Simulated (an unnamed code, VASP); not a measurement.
## Cu2O (Cuprite) in two plane-wave programs

Aim: how closely do two programs agree when they are given the same cell, functional and k mesh? The cell comes out of the VASP series on this material, whose earlier steps may have relaxed, scaled or displaced it; both programs get it as it stands.

Program: the unnamed code. Level of theory: plane waves, with VASP 6.6.1 beside it; relaxation of cell and atoms at LDA. Results are calculated unless marked as measured.

### Step 1. The structure

Symmetry: Pn-3m, No. 224, cubic system. Conventional cell: a = 4.179 Å, b = 4.179 Å, c = 4.179 Å, α = 90.00°, β = 90.00°, γ = 90.00°. Cu has 2 O at 1.81 Å nearest. Nearest to O lie 4 Cu at 1.81 Å. Farther neighbours and most contacts between anions are not listed.

Structure file:

```cif
data_structure
_symmetry_space_group_name_H-M 'Pn-3m:1'
_symmetry_Int_Tables_number 224
_cell_length_a 4.1793
_cell_length_b 4.1793
_cell_length_c 4.1793
_cell_angle_alpha 90.000
_cell_angle_beta 90.000
_cell_angle_gamma 90.000
_cell_volume 73.00
loop_
_atom_site_label
_atom_site_type_symbol
_atom_site_symmetry_multiplicity
_atom_site_Wyckoff_symbol
_atom_site_fract_x
_atom_site_fract_y
_atom_site_fract_z
_atom_site_occupancy
Cu1 Cu 4 b 0.75000 0.25000 0.75000 1
O1 O 2 a 0.50000 0.50000 0.50000 1
```

### Step 2. The unnamed code: relaxation of cell and atoms, LDA

The unnamed code runs on its default PAW (the set named soft_2) files.

The relaxed volume is the usual yardstick between codes: its relative difference is about their pressure difference at one cell divided by the bulk modulus.

Input file input.yaml:

```yaml
crystal:
  lattice:
    - [4.1793353169, 0.0, 0.0]
    - [0.0, 4.1793353169, 0.0]
    - [0.0, 0.0, 4.1793353169]
  atoms:
    - { symbol: Cu, position: [0.75, 0.25, 0.75] }
    - { symbol: Cu, position: [0.25, 0.75, 0.75] }
    - { symbol: Cu, position: [0.75, 0.75, 0.25] }
    - { symbol: Cu, position: [0.25, 0.25, 0.25] }
    - { symbol: O, position: [0.5, 0.5, 0.5] }
    - { symbol: O, position: [0.0, 0.0, 0.0] }
hamiltonian:
  xc: lda
  pseudopotentials: { kind: paw }
kpoints:
  mp_grid: { grid: [6, 6, 6] }
scf:
  occupations: { method: gaussian, width: 0.03 }
relax:
  f_tol: 0.01
  max_steps: 60
  cell: { stress_tol: 0.05 }
output:
  forces: true
  stress: true
  write_density: true
  write_potential: true
  elf: true
  volumetric_format: npy
```

Launch:

```
dft run input.yaml --threads 4 --pin off --max-ram 9216MiB --backend cpu --events-out ev --progress --plain --runs-dir out
```

Numbers of over 12 decimals in the logs are rounded to 6 here.

Output:

```text
Engine: dft, aarch64-unknown-linux-gnu
Pseudopotentials: kind: paw
Pseudopotential: Cu, paw, valence charge 19, recommended cutoff 420 eV (normal), Cu.paw
Pseudopotential: O, paw, valence charge 6, recommended cutoff 420 eV (normal), O.paw
Functional definition: SPW92
  exchange = slater_x
  correlation = pw_c
Crystal: 6 atoms, lattice volume = 73.000 Å³
Basis set: ecut = 420 eV, 1365 PW (Γ)
Bands: 53, of which v1, the nominal top of the filled ones, is band 44 counted from 1 (43 counted from 0)
Symmetry: 48 space group operations
Space group: Pn-3m (ITA 224), of the structure as read, at distance tolerance 4.2e-5 Å
k-points: 20 of 216
Non-local potential: Cu, projectors of the file, l = 0: 3, l = 1: 2, l = 2: 3, l = 3: 1
Non-local potential: O, projectors of the file, l = 0: 2, l = 1: 2, l = 2: 1
PAW form: soft (Blöchl's): semilocal exchange-correlation on the pseudo side does not see the compensation charge
PAW frozen core: Cu, regenerated for the run's functional, and the local potential with it (the file was generated under x = pbe(κ = 0.804, μ = 0.219515), c = pbe(β = 0.066725))
PAW frozen core: O, regenerated for the run's functional, and the local potential with it (the file was generated under x = pbe(κ = 0.804, μ = 0.219515), c = pbe(β = 0.066725))
PAW one-centre angular grid: Cu, 590 points (default); XC on 64 Gauss nodes
PAW one-centre angular grid: O, 110 points (default); XC on 64 Gauss nodes
Initial density: superposition of atomic densities (neutral atoms: chi_scale 0, normalization atom), corrected by the library's trained network
Initial wavefunctions: pseudopotential atomic-orbital guess
Functional: x = slater, c = lda
SCF iter   1: F=—  HF=-27330.670276 eV  |F-HF|=—  |Δ(HF+E_count)|=         —  Δρ=2.39e-2  dr2=2.48e-1  ethr=1.77e-3  ⟨swp⟩=6.2  Hψ=3747  notcnv=0
preconditioner: auto → Resta (q_TF=auto, 2.815 Å⁻¹)  ε∞=11.0  [insulator: Δε(μ)=0.674 eV  Ē_g=10.286 eV  σ=0.030 eV  W_gap=1.00  n_scr=26 (ndim 8)  ℏωp=32.5 eV  f_vac=0.015  D(μ)=0.00/eV (n_scr^D=0)  ε∞_Penn≈11.0]
SCF iter   2: F=—  HF=-27330.629995 eV  |F-HF|=—  |Δ(HF+E_count)|=   4.03e-2  Δρ=1.12e-2  dr2=5.47e-2  ethr=2.82e-4  ⟨swp⟩=2.2  Hψ=1865  notcnv=0  defer=62
SCF iter   3: F=—  HF=-27330.609745 eV  |F-HF|=—  |Δ(HF+E_count)|=   2.02e-2  Δρ=5.17e-3  dr2=9.51e-3  ethr=6.21e-5  ⟨swp⟩=2.4  Hψ=1920  notcnv=0  defer=62
SCF iter   4: F=—  HF=-27330.607952 eV  |F-HF|=—  |Δ(HF+E_count)|=   1.79e-3  Δρ=1.88e-3  dr2=1.29e-3  ethr=1.08e-5  ⟨swp⟩=2.2  Hψ=1376  notcnv=0  defer=62
SCF iter   5: F=—  HF=-27330.607578 eV  |F-HF|=—  |Δ(HF+E_count)|=   3.74e-4  Δρ=3.33e-4  dr2=6.02e-5  ethr=1.46e-6  ⟨swp⟩=2.4  Hψ=1426  notcnv=0  defer=62
SCF iter   6: F=—  HF=-27330.607568 eV  |F-HF|=—  |Δ(HF+E_count)|=   1.02e-5  Δρ=8.68e-5  dr2=2.45e-6  ethr=6.84e-8  ⟨swp⟩=2.1  Hψ=1495  notcnv=0  defer=62
SCF iter   7: F=—  HF=-27330.607568 eV  |F-HF|=—  |Δ(HF+E_count)|=   2.00e-7  Δρ=3.37e-5  dr2=4.48e-7  ethr=2.79e-9  ⟨swp⟩=1.4  Hψ=1181  notcnv=0  defer=62
SCF iter   8: F=-27330.607568 eV  HF=-27330.607568 eV  |F-HF|=4.93e-9  |Δ(HF+E_count)|=   5.72e-9  Δρ=3.24e-6  dr2=8.42e-9  ethr=1.14e-10  ⟨swp⟩=7.0  Hψ=6163  notcnv=0
SCF 1 converged in 8 iterations: F = -27330.607568 eV  dr2 = 8.42e-9
  greatest PAW one-centre occupation: 1.000 electrons in one spin orbital (limit 2), on the Cu atom at site 3 (counted from 0), in its partial waves of l = 0
relax step   1: F+E_penalty+E_count = -27330.60756792 eV  Δ(F+E_penalty+E_count) = +0.000e0 eV  max|allowed force component| = 4.626e-18 eV/Å  Δτ_max = 0.0000 Å  P = -1.326 GPa  Ω = 73.000 Å³  (8 SCF iters, dr2 threshold 1.00e-7 eV, accepted)
[...]
relax step   2: F+E_penalty+E_count = -27330.61054577 eV  Δ(F+E_penalty+E_count) = -2.978e-3 eV  max|allowed force component| = 3.045e-17 eV/Å  Δτ_max = 0.0000 Å  P = -0.690 GPa  Ω = 72.686 Å³  energy of the carried Pulay correction = +9.985e-4 eV  (6 SCF iters, dr2 threshold 6.00e-7 eV, accepted)
[...]
relax step   3: F+E_penalty+E_count = -27330.61234226 eV  Δ(F+E_penalty+E_count) = -1.796e-3 eV  max|allowed force component| = 2.660e-17 eV/Å  Δτ_max = 0.0000 Å  P = +0.011 GPa  Ω = 72.348 Å³  energy of the carried Pulay correction = +2.077e-3 eV  (6 SCF iters, dr2 threshold 6.00e-7 eV, accepted)
[...]
relax step   4: F+E_penalty+E_count = -27330.61015397 eV  Δ(F+E_penalty+E_count) = +2.188e-3 eV  max|allowed force component| = 2.660e-17 eV/Å  Δτ_max = 0.0000 Å  P = -0.031 GPa  Ω = 72.348 Å³  stress off target by 3.14e-2 GPa  SCF on the basis re-selected at this cell (its energy is not comparable with the rows above)  (7 SCF iters)
basis re-selected at this cell: Δ(F+E_penalty+E_count) = +2.188e-3 eV, ΔP = -0.042 GPa vs the last step (what re-selecting the basis moved, of the pressure what is left beyond the Pulay correction that the steps carried, after the strain that the cell walked since its last selection, with what the two solves' SCF thresholds leave and, on support functions, any second-order correction that the steps lacked; it is no m [...]
SCF converged after 7 iterations
Free energy (F): -27330.610154 eV
Harris-Foulkes:  -27330.610154 eV  (|F-HF|=1.46e-11)
Internal energy: -27330.610154 eV  (E = F + TS)
E sigma→0 (E₀):  -27330.610154 eV
Fermi energy:    12.089105 eV
--- Per-component energies (eV) ---
  E_band       = -1772.517404
  E_kinetic    = 1548.482854
  E_local      = -19279.163383  (includes V_loc(G=0)·N_el)
  E_nonlocal   = 1692.698447
  E_hartree    = 8401.863594
  E_xc         = -496.213276
  E_vxc        = -641.934418  (∫ρ·V_xc dr)
  E_paw        = -6676.185272  (= ΣΔE_a)
  E_vpaw       = -1896.334409  (= ΣTr[D̂ρ^β])
  E_aug_tail   = 0.006125  (compensation charges beyond the density's cutoff)
  E_ewald      = -12524.091726
  E_core_change = 1.992483  (= ΣΔE_core)
  E_smearing   = -0.000000  (= −TS)
  E_closure    = 0.000000  (closes the sum)
  Σ components = -27330.610154   (vs F -27330.610154, Δ=0.00e0)
--- Forces (eV/Å), atoms counted from 1 ---
  atom   1  Cu    -0.00000000    -0.00000000     0.00000000
  atom   2  Cu     0.00000000    -0.00000000     0.00000000
  atom   3  Cu    -0.00000000    -0.00000000     0.00000000
  atom   4  Cu     0.00000000    -0.00000000     0.00000000
  atom   5  O     -0.00000000    -0.00000000    -0.00000000
  atom   6  O      0.00000000     0.00000000     0.00000000
  max |Σ_I F_I| component: 3.09e-28 eV/Å
--- Stress (GPa, compression-positive) ---
       -0.031351       0.000000       0.000000
        0.000000      -0.031351      -0.000000
        0.000000      -0.000000      -0.031351
  P = ⅓ Tr σ = -0.0314 GPa (-0.314 kbar)
--- Band table (eV; the first three rows and the last of 20) ---
  k-point 0: bands = [... 40 lower, 10.0213, 11.7352, 11.7352, 11.7352, 12.4416, 12.7009, 12.7009, 19.9916, ... 5 higher]
  k-point 1: bands = [... 40 lower, 9.9944, 10.7146, 11.6577, 11.6577, 12.6850, 13.1855, 13.8059, 19.4928, ... 5 higher]
  k-point 2: bands = [... 40 lower, 10.1919, 10.1919, 11.4487, 11.4487, 13.3436, 14.3488, 14.5715, 17.7761, ... 5 higher]
  k-point 19: bands = [... 40 lower, 10.6550, 11.1112, 11.1112, 11.1112, 14.0468, 14.0468, 14.0468, 16.8176, ... 5 higher]
--- Relaxed structure (3 steps of the walk, 3 accepted, 1 SCFs on fresh bases) ---
  F+E_penalty+E_count = -27330.61015397 eV   max|allowed force component| = 2.660e-17 eV/Å   (the final SCF, on the basis selected at the relaxed cell)
  cell:  # Å, volume = 72.3479 Å³
    - [4.166857, 0.0, 0]
    - [0, 4.166857, 0]
    - [0, 0, 4.166857]
  atoms:
    - { symbol: Cu, position: [0.750000, 0.250000, 0.750000] }
    - { symbol: Cu, position: [0.250000, 0.750000, 0.750000] }
    - { symbol: Cu, position: [0.750000, 0.750000, 0.250000] }
    - { symbol: Cu, position: [0.250000, 0.250000, 0.250000] }
    - { symbol: O, position: [0.500000, 0.500000, 0.500000] }
    - { symbol: O, position: [0, 0, 0] }
```

It took 10 s on 4 threads of Arm Neoverse N1, shared host; peak memory 0.39 GiB.

### Step 3. VASP: relaxation of cell and atoms, LDA

The same cell, functional (in two slightly different forms), mesh and smearing now go to VASP, with its own data sets and cutoff.

Lines of VASP's logs that name or quote its potential files are left out.

Input file INCAR:

```
SYSTEM = Cu2O
PREC = Accurate
ENCUT = 520
EDIFF = 1E-06
NELM = 100
ISMEAR = 0
SIGMA = 0.03
LREAL = .FALSE.
ALGO = Normal
GGA = CA
NBANDS = 34
LORBIT = 11
LWAVE = .FALSE.
LCHARG = .FALSE.
KPAR = 4
IBRION = 2
NSW = 50
ISIF = 3
EDIFFG = -0.006
```

Input file POSCAR:

```
Cu2O
1.0
    4.1793353169      0.0000000000      0.0000000000
    0.0000000000      4.1793353169      0.0000000000
    0.0000000000      0.0000000000      4.1793353169
Cu O
4 2
Direct
    0.7500000000      0.2500000000      0.7500000000
    0.2500000000      0.7500000000      0.7500000000
    0.7500000000      0.7500000000      0.2500000000
    0.2500000000      0.2500000000      0.2500000000
    0.5000000000      0.5000000000      0.5000000000
    0.0000000000      0.0000000000      0.0000000000
```

Input file KPOINTS:

```
Automatic mesh
0
Gamma
6 6 6
0 0 0
```

The projector-augmented-wave data sets are Cu and O (LDA family, release 64).

Launch:

```
mpirun -np 4 vasp_std
```

Output:

```text
[banner, memory and clock lines left out]
running    4 mpi-ranks, on    1 nodes
 distrk:  each k-point on    1 cores,    4 groups
 distr:  one band on    1 cores,    1 groups

 POSCAR found type information on POSCAR CuO
 POSCAR found :  2 types and       6 ions
 LDA part: xc-table for (Slater(with rela. corr.)+CA(PZ))
 , standard interpolation
 POSCAR, INCAR and KPOINTS ok, starting setup
 FFT: planning ... GRIDC
 FFT: planning ... GRID_SOFT
 FFT: planning ... GRID
 WAVECAR not read
 entering main loop
       N       E                     dE             d eps       ncg     rms          rms(c)
DAV:   1     0.537062958129E+03    0.53706E+03   -0.25497E+04  1368   0.268E+03
DAV:   2     0.568721087626E+02   -0.48019E+03   -0.46564E+03  1366   0.482E+02
DAV:   3    -0.325627471925E+02   -0.89435E+02   -0.86097E+02  1890   0.235E+02
DAV:   4    -0.387996355555E+02   -0.62369E+01   -0.61399E+01  2098   0.686E+01
DAV:   5    -0.388709310617E+02   -0.71296E-01   -0.71153E-01  1940   0.915E+00    0.189E+01
DAV:   6    -0.359697697920E+02    0.29012E+01   -0.63905E+01  1834   0.157E+02    0.124E+01
DAV:   7    -0.325710239249E+02    0.33987E+01   -0.15784E+01  1776   0.979E+01    0.318E+00
DAV:   8    -0.326463542197E+02   -0.75330E-01   -0.18328E+00  1838   0.899E+00    0.162E+00
DAV:   9    -0.326034778979E+02    0.42876E-01   -0.86507E-02  1906   0.438E+00    0.669E-01
DAV:  10    -0.325967259501E+02    0.67519E-02   -0.42806E-02  1874   0.362E+00    0.268E-01
DAV:  11    -0.325953644220E+02    0.13615E-02   -0.75467E-03  2140   0.105E+00    0.657E-02
DAV:  12    -0.325952986279E+02    0.65794E-04   -0.84720E-04  1836   0.312E-01    0.232E-02
DAV:  13    -0.325953076648E+02   -0.90369E-05   -0.16378E-04  1778   0.187E-01    0.139E-02
DAV:  14    -0.325953044782E+02    0.31866E-05   -0.21065E-05  1714   0.103E-01    0.384E-03
DAV:  15    -0.325953042948E+02    0.18336E-06   -0.83027E-07   788   0.148E-02
   1 F= -.32595304E+02 E0= -.32595304E+02  d E =-.325953E+02
 curvature:   0.00 expect dE= 0.000E+00 dE for cont linesearch  0.000E+00
 trial: gam= 0.00000 g(F)=  0.277E-56 g(S)=  0.313E-04 ort = 0.000E+00 (trialstep = 0.100E+01)
 search vector abs. value=  0.313E-04
 reached required accuracy - stopping structural energy minimisation
```

Parts of OUTCAR (step 3):

```text
ion  position               nearest neighbor table
   1  0.750  0.250  0.750-   5 1.81   6 1.81
   2  0.250  0.750  0.750-   5 1.81   6 1.81
   3  0.750  0.750  0.250-   5 1.81   6 1.81
   4  0.250  0.250  0.250-   5 1.81   6 1.81
   5  0.500  0.500  0.500-   1 1.81   2 1.81   3 1.81   4 1.81
   6  0.000  0.000  0.000-   1 1.81   2 1.81   3 1.81   4 1.81

  LATTYP: Found a simple cubic cell.
 ALAT       =     4.1793353169

 Subroutine GETGRP returns: Found 48 space group operations
 (whereof 24 operations were pure point group operations)

The static configuration has the point symmetry T_d .
 The point group associated with its full space group is O_h .

 Found     20 irreducible k-points:

   k-points           NKPTS =     20   k-points in BZ     NKDIM =     20   number of bands    NBANDS=     34

   dimension x,y,z NGX =    32 NGY =   32 NGZ =   32
   dimension x,y,z NGXF=    64 NGYF=   64 NGZF=   64

   ENCUT  =  520.0 eV  38.22 Ry    6.18 a.u.   7.77  7.77  7.77*2*pi/ulx,y,z

   NELECT =      56.0000    total number of electrons

 k-points in reciprocal lattice and weights: Automatic mesh
   0.00000000  0.00000000  0.00000000       0.005
   0.16666667  0.00000000  0.00000000       0.028
   0.33333333  0.00000000  0.00000000       0.028
   0.50000000  0.00000000  0.00000000       0.014
   0.16666667  0.16666667  0.00000000       0.056
   0.33333333  0.16666667  0.00000000       0.111
   0.50000000  0.16666667  0.00000000       0.056
   0.33333333  0.33333333  0.00000000       0.056
   0.50000000  0.33333333  0.00000000       0.056
[...]
0.50000000  0.50000000  0.33333333       0.028
   0.50000000  0.50000000  0.50000000       0.005

 average (electrostatic) potential at core
       1 -66.5350       2 -66.5350       3 -66.5350       4 -66.5350       5 -72.7059
       6 -72.7059

 E-fermi :   5.2755

 k-point     1 :       0.0000    0.0000    0.0000
  band No.  band energies     occupation
    ...
     24       3.3985      2.00000
     25       3.3985      2.00000
     26       5.1158      2.00000
     27       5.1158      2.00000
     28       5.1158      2.00000
     29       5.8065      0.00000
     30       6.1528      0.00000
     31       6.1528      0.00000
     32      13.3699      0.00000
     33      13.3699      0.00000
    ...

 k-point     2 :       0.1667    0.0000    0.0000
  band No.  band energies     occupation
    ...
     24       3.3752      2.00000
     25       3.3752      2.00000
     26       4.1289      2.00000
     27       5.0398      2.00000
     28       5.0398      2.00000
     29       6.0523      0.00000
     30       6.6262      0.00000
     31       7.2188      0.00000
     32      12.8759      0.00000
     33      13.2187      0.00000
    ...

 k-point     3 :       0.3333    0.0000    0.0000
  band No.  band energies     occupation
    ...
     24       3.2907      2.00000
     25       3.5897      2.00000
     26       3.5897      2.00000
     27       4.8344      2.00000
     28       4.8344      2.00000
     29       6.7158      0.00000
     30       7.7735      0.00000
     31       7.9613      0.00000
     32      11.1793      0.00000
     33      12.9276      0.00000
    ...

  Total       -0.0359940     -0.0359940     -0.0359940      0.0000000      0.0000000      0.0000000
  in kB       -0.7899847     -0.7899847     -0.7899847      0.0000000      0.0000000      0.0000000
  external PRESSURE =      -0.7899847 kB  Pullay stress =       0.0000000 kB

  energy-cutoff  :      520.00
  volume of cell :       73.00
      direct lattice vectors                 reciprocal lattice vectors
     4.179335317  0.000000000  0.000000000     0.239272498  0.000000000  0.000000000
     0.000000000  4.179335317  0.000000000     0.000000000  0.239272498  0.000000000
     0.000000000  0.000000000  4.179335317     0.000000000  0.000000000  0.239272498

 POSITION                                       TOTAL-FORCE (eV/Angst)
 -----------------------------------------------------------------------------------
      3.13450      1.04483      3.13450         0.000000     -0.000000     -0.000000
      1.04483      3.13450      3.13450         0.000000      0.000000     -0.000000
      3.13450      3.13450      1.04483        -0.000000     -0.000000      0.000000
      1.04483      1.04483      1.04483        -0.000000      0.000000      0.000000
      2.08967      2.08967      2.08967        -0.000000     -0.000000      0.000000
      0.00000      0.00000      0.00000        -0.000000      0.000000      0.000000
 -----------------------------------------------------------------------------------
    total drift:                               -0.000000      0.000000      0.000000

  FREE ENERGIE OF THE ION-ELECTRON SYSTEM (eV)
  ---------------------------------------------------
  free  energy   TOTEN  =       -32.5953042948 eV

  energy  without entropy=      -32.5953042948  energy(sigma->0) =      -32.59530429

 reached required accuracy - stopping structural energy minimisation

 total charge
# of ion       s       p       d       tot
------------------------------------------
    1        0.452   0.370   9.236  10.058
    2        0.452   0.370   9.236  10.058
    3        0.452   0.370   9.236  10.058
    4        0.452   0.370   9.236  10.058
    5        1.531   3.500   0.000   5.031
    6        1.531   3.500   0.000   5.031
--------------------------------------------------
tot          4.869   8.481  36.943  50.293

[... 3 further parts left out ...]
```

CONTCAR:

```
Cu2O
   1.00000000000000
     4.1793353168999996    0.0000000000000000    0.0000000000000000
     0.0000000000000000    4.1793353168999996    0.0000000000000000
     0.0000000000000000    0.0000000000000000    4.1793353168999996
  Cu              O
     4     2
Direct
     0.7500000000000000    0.2500000000000000    0.7500000000000000
     0.2500000000000000    0.7500000000000000    0.7500000000000000
     0.7500000000000000    0.7500000000000000    0.2500000000000000
     0.2500000000000000    0.2500000000000000    0.2500000000000000
     0.5000000000000000    0.5000000000000000    0.5000000000000000
     0.0000000000000000    0.0000000000000000    0.0000000000000000
```

This run has no spin polarisation, although Cu can carry a moment.

### Step 4. Comparison

Known differences besides the PAW data sets themselves: the two LDA forms differ slightly; both relaxations stop at a tolerance, which leaves soft axes loose, and VASP keeps its plane-wave basis; the data sets hold 88 valence electrons in the unnamed code (default PAW (the set named soft_2) files) and 56 in VASP; the cutoff is 420 eV in the unnamed code and 520 eV in VASP; the unnamed code makes its cores anew for this functional, VASP keeps those of its LDA data sets; the unnamed code adds a Pulay correction to the stress that steers its cell, VASP none. Total energies have different zeros and are not compared.

Both answers:

```csv
quantity,unnamed code,VASP,difference
volume (Å³),72.35,73.00,-0.89 %
"edge a after relaxation, in the typed setting (Å)",4.167,4.179,-0.30 %
```

The walks stopped with -0.03 GPa left in the unnamed code and -0.08 GPa in VASP; each walk ends within a tolerance, so the volume difference is uncertain by about these residues over the bulk modulus, most in soft cells.

### Step 5. Results

```yaml
difference_in_volume_relaxation_of_cell_and_atoms_lda: -0.89 %
```

What this shows: The difference in volume is -0.89 % (relaxation of cell and atoms, LDA), within the 1.2 % picked in this series as the mark of a large difference, as far as the stopping tolerances let one tell. How closely two codes agree says nothing of how well the functional describes the real material.

[Lines on the potential files, build, host, timing and source positions are cut from VASP's logs without a mark.]

[Logs are printed without paths, hosts, clocks, repeated set-up lines and the standing remarks that a program may print on its own settings, such as how far it seeks lower states.]

[Hosts, paths, dates, database ids (printed as entryN), source tags and the programs' standing remarks are cut or masked in the printed files.]
